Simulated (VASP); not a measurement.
# Shielding tensors and field gradients of PNF2, part 3 of 5

Wanted: the shieldings and field gradients at the nuclei of PNF2. The cell has space group Cmc2_1. The start is a cell from a database of measured crystal structures.

VASP 6.6.1, plane waves and PAW; the level of theory is named at each step.

So far. Step 2 (Ground state): The cell has a gap of 5.99 eV on this mesh and a pressure of +23.5 GPa, which holds the misfit of the given cell and coordinates with this functional, and any error of cutoff, mesh and data sets. Forces of up to 5.0 eV/Å remain in these settings, which points to faulty coordinates in the entry.

## 3. Shielding tensors (continued)

Level of this step: chemical shifts by linear response (GIPAW), LDA; plane waves and PAW (P, F, N) (VASP).

From OUTCAR (step 3):

```text
 Found     39 irreducible k-points:

   k-points           NKPTS =     39   k-points in BZ     NKDIM =     39   number of bands    NBANDS=     32

   dimension x,y,z NGX =    40 NGY =   40 NGZ =   40
   dimension x,y,z NGXF=    80 NGYF=   80 NGZF=   80

   ENCUT  =  560.0 eV  41.16 Ry    6.42 a.u.   9.86  9.86  9.38*2*pi/ulx,y,z

   NELECT =      48.0000    total number of electrons

  Total       15.6844547     13.5350791     17.2438570      0.0000000      0.0000000      0.0000000
  in kB      221.1931537    190.8811557    243.1849363      0.0000000      0.0000000      0.0000000
  external PRESSURE =     218.4197486 kB  Pullay stress =       0.0000000 kB

  energy-cutoff  :      560.00
  volume of cell :      113.61
      direct lattice vectors                 reciprocal lattice vectors
     4.345000000 -2.690000000  0.000000000     0.115074799 -0.185873606  0.000000000
     4.345000000  2.690000000  0.000000000     0.115074799  0.185873606  0.000000000
     0.000000000  0.000000000  4.860000000     0.000000000  0.000000000  0.205761317

 POSITION                                       TOTAL-FORCE (eV/Angst)
 -----------------------------------------------------------------------------------
      4.34500     -1.99598      2.43000        -0.000000     -1.751414     -1.533893
      4.34500      1.99598      0.00000        -0.000000      1.751414     -1.533893
      5.43125     -1.08138      2.09952         3.815493      2.556009     -0.960795
      3.25875      1.08138      4.52952        -3.815493     -2.556009     -0.960795
      3.25875     -1.08138      2.09952        -3.815493      2.556009     -0.960795
      5.43125      1.08138      4.52952         3.815493     -2.556009     -0.960795
      4.34500      2.23270      1.44342        -0.000000     -0.399719      3.455482
      4.34500     -2.23270      3.87342        -0.000000      0.399719      3.455482
 -----------------------------------------------------------------------------------
    total drift:                               -0.000001     -0.000000     -0.000259

 Electric field gradients after diagonalization (V/A^2)
 (convention: |V_zz| > |V_xx| > |V_yy|)
----------------------------------------------------------------------
 ion       V_xx      V_yy      V_zz     asymmetry (V_yy - V_xx)/ V_zz
----------------------------------------------------------------------
   1      73.525    19.236   -92.761       0.585
   2      73.525    19.236   -92.761       0.585
   3     -68.018   -64.288   132.306       0.028
   4     -68.018   -64.288   132.306       0.028
   5     -68.018   -64.288   132.306       0.028
   6     -68.018   -64.288   132.306       0.028
   7     -22.416   -18.579    40.995       0.094
   8     -22.416   -18.579    40.995       0.094
----------------------------------------------------------------------

  ORBITAL MAGNETIC SUSCEPTIBILITY, excluding core contribution
 -------------------------------------------------------------
  Approximate magnetic susceptibility, pGv (10^-6 cm^3/mole)
     1        -50.749380          0.000000          0.000000
     2          0.000000        -51.145130          0.000000
     3          0.000000          0.000000        -52.851348
 -------------------------------------------------------------
  Approximate magnetic susceptibility, vGv (10^-6 cm^3/mole)
     1        -46.490746          0.000000          0.000000
     2          0.000000        -47.585439          0.000000
     3          0.000000          0.000000        -50.378067

  CSA tensor (J. Mason, Solid State Nucl. Magn. Reson. 2, 285 (1993))
  for chemical shielding  (including the isotropic core contribution)

  BDIR labels direction of applied magnetic field (i.e. B0)
  For BDIR==1, B0 along x-axis, etc.
  Induced field listed along cartesian directions for each BDIR
 ------------------------------------------------------------------------------------------
                 EXCLUDING G=0 CONTRIBUTION              INCLUDING G=0 CONTRIBUTION
 ------------------------------------------------------------------------------------------
  ion  BDIR            X           Y           Z                X           Y           Z
          (   iso_shield        span        skew ) (   iso_shield        span        skew )
 ------------------------------------------------------------------------------------------
    1     1     266.9833      0.0000      0.0000         273.7346      0.0000      0.0000
          2       0.0000    264.3828    -13.1501           0.0000    271.1826    -13.1501
          3       0.0000     45.8292    409.3607           0.0000     45.8292    416.3694
          (     313.5756    148.6153      0.9405 ) (     320.4289    148.8191      0.9413 )

    2     1     266.9833      0.0000      0.0000         273.7346      0.0000      0.0000
          2       0.0000    264.3828     13.1501           0.0000    271.1826     13.1501
          3       0.0000    -45.8292    409.3607           0.0000    -45.8292    416.3694
          (     313.5756    148.6153      0.9405 ) (     320.4289    148.8191      0.9413 )

    3     1     233.1862     43.3878    -17.4887         239.9375     43.3878    -17.4887
          2      57.0971    245.5109    -12.8211          57.0971    252.3107    -12.8211
          3     -22.2309    -21.1516    192.8695         -22.2309    -21.1516    199.8783
          (     223.8555    112.5765      0.8687 ) (     230.7088    112.4560      0.8695 )

    4     1     233.1862     43.3878     17.4887         239.9375     43.3878     17.4887
          2      57.0971    245.5109     12.8211          57.0971    252.3107     12.8211
          3      22.2309     21.1516    192.8695          22.2309     21.1516    199.8783
          (     223.8555    112.5765      0.8687 ) (     230.7088    112.4560      0.8695 )

    5     1     233.1862    -43.3878     17.4887         239.9375    -43.3878     17.4887
          2     -57.0971    245.5109    -12.8211         -57.0971    252.3107    -12.8211
          3      22.2309    -21.1516    192.8695          22.2309    -21.1516    199.8783
          (     223.8555    112.5765      0.8687 ) (     230.7088    112.4560      0.8695 )

    6     1     233.1862    -43.3878    -17.4887         239.9375    -43.3878    -17.4887
          2     -57.0971    245.5109     12.8211         -57.0971    252.3107     12.8211
          3     -22.2309     21.1516    192.8695         -22.2309     21.1516    199.8783
          (     223.8555    112.5765      0.8687 ) (     230.7088    112.4560      0.8695 )

    7     1     154.9345      0.0000      0.0000         161.6858      0.0000      0.0000
          2       0.0000    147.3799      3.7853           0.0000    154.1797      3.7853
          3       0.0000     19.0445    201.6785           0.0000     19.0445    208.6872
          (     167.9976     58.9028      0.6653 ) (     174.8509     59.0955      0.6683 )

    8     1     154.9345      0.0000      0.0000         161.6858      0.0000      0.0000
          2       0.0000    147.3799     -3.7853           0.0000    154.1797     -3.7853
          3       0.0000    -19.0445    201.6785           0.0000    -19.0445    208.6872
          (     167.9976     58.9028      0.6653 ) (     174.8509     59.0955      0.6683 )
 ------------------------------------------------------------------------------------------

[... 4 parts as in an earlier step ...]

[... 2 further parts left out ...]
```

The atoms bear forces, and field gradients depend strongly on their positions.

Numbers from this step:

| Item | Value |
| --- | --- |
| free energy (TOTEN) | -52.6801 eV |
| Fermi energy | -0.3264 eV |
| pressure | 21.84 GPa |

Valence and core; the G = 0 term is that of a spherical sample. NMR shielding, by row:

| atom | isotropic shielding (ppm) | span (ppm) | skew | isotropic shielding without the G = 0 term (ppm) |
| --- | --- | --- | --- | --- |
| P1 | 320.4 | 148.8 | 0.9413 | 313.6 |
| P2 | 320.4 | 148.8 | 0.9413 | 313.6 |
| F3 | 230.7 | 112.5 | 0.8695 | 223.9 |
| F4 | 230.7 | 112.5 | 0.8695 | 223.9 |
| F5 | 230.7 | 112.5 | 0.8695 | 223.9 |
| F6 | 230.7 | 112.5 | 0.8695 | 223.9 |
| N7 | 174.9 | 59.1 | 0.6683 | 168 |
| N8 | 174.9 | 59.1 | 0.6683 | 168 |

Electric field gradients, by row:

| atom | Vxx (V/Å²) | Vyy (V/Å²) | Vzz (V/Å²) | asymmetry |
| --- | --- | --- | --- | --- |
| P1 | 73.53 | 19.24 | -92.76 | 0.585 |
| P2 | 73.53 | 19.24 | -92.76 | 0.585 |
| F3 | -68.02 | -64.29 | 132.3 | 0.028 |
| F4 | -68.02 | -64.29 | 132.3 | 0.028 |
| F5 | -68.02 | -64.29 | 132.3 | 0.028 |
| F6 | -68.02 | -64.29 | 132.3 | 0.028 |
| N7 | -22.42 | -18.58 | 40.99 | 0.094 |
| N8 | -22.42 | -18.58 | 40.99 | 0.094 |

Measured cost of this study's runs, whether or not they are used above (VASP, PNF2, 8 atoms), all on 4 MPI ranks of Intel Xeon 6975P-C (Granite Rapids), shared host:

| run | level | k-mesh | cutoff | wall time |
| --- | --- | --- | --- | --- |
| SCF | LDA | 4×4×4 | 520 eV | 15 s |
| NMR shieldings and field gradients | LDA | 6×6×4 | 560 eV | 9.5 min |
| NMR shieldings and field gradients | PBEsol | 6×6×4 | 560 eV | 11 min |

(Part 3 of 5 ends here.)

[Lines on the potential files, build, host, timing and source positions are cut from VASP's logs without a mark.]

[Logs are printed without paths, hosts, clocks, repeated set-up lines and the standing remarks that a program may print on its own settings, such as how far it seeks lower states.]

[Hosts, paths, dates, database ids (printed as entryN), source tags and the programs' standing remarks are cut or masked in the printed files.]
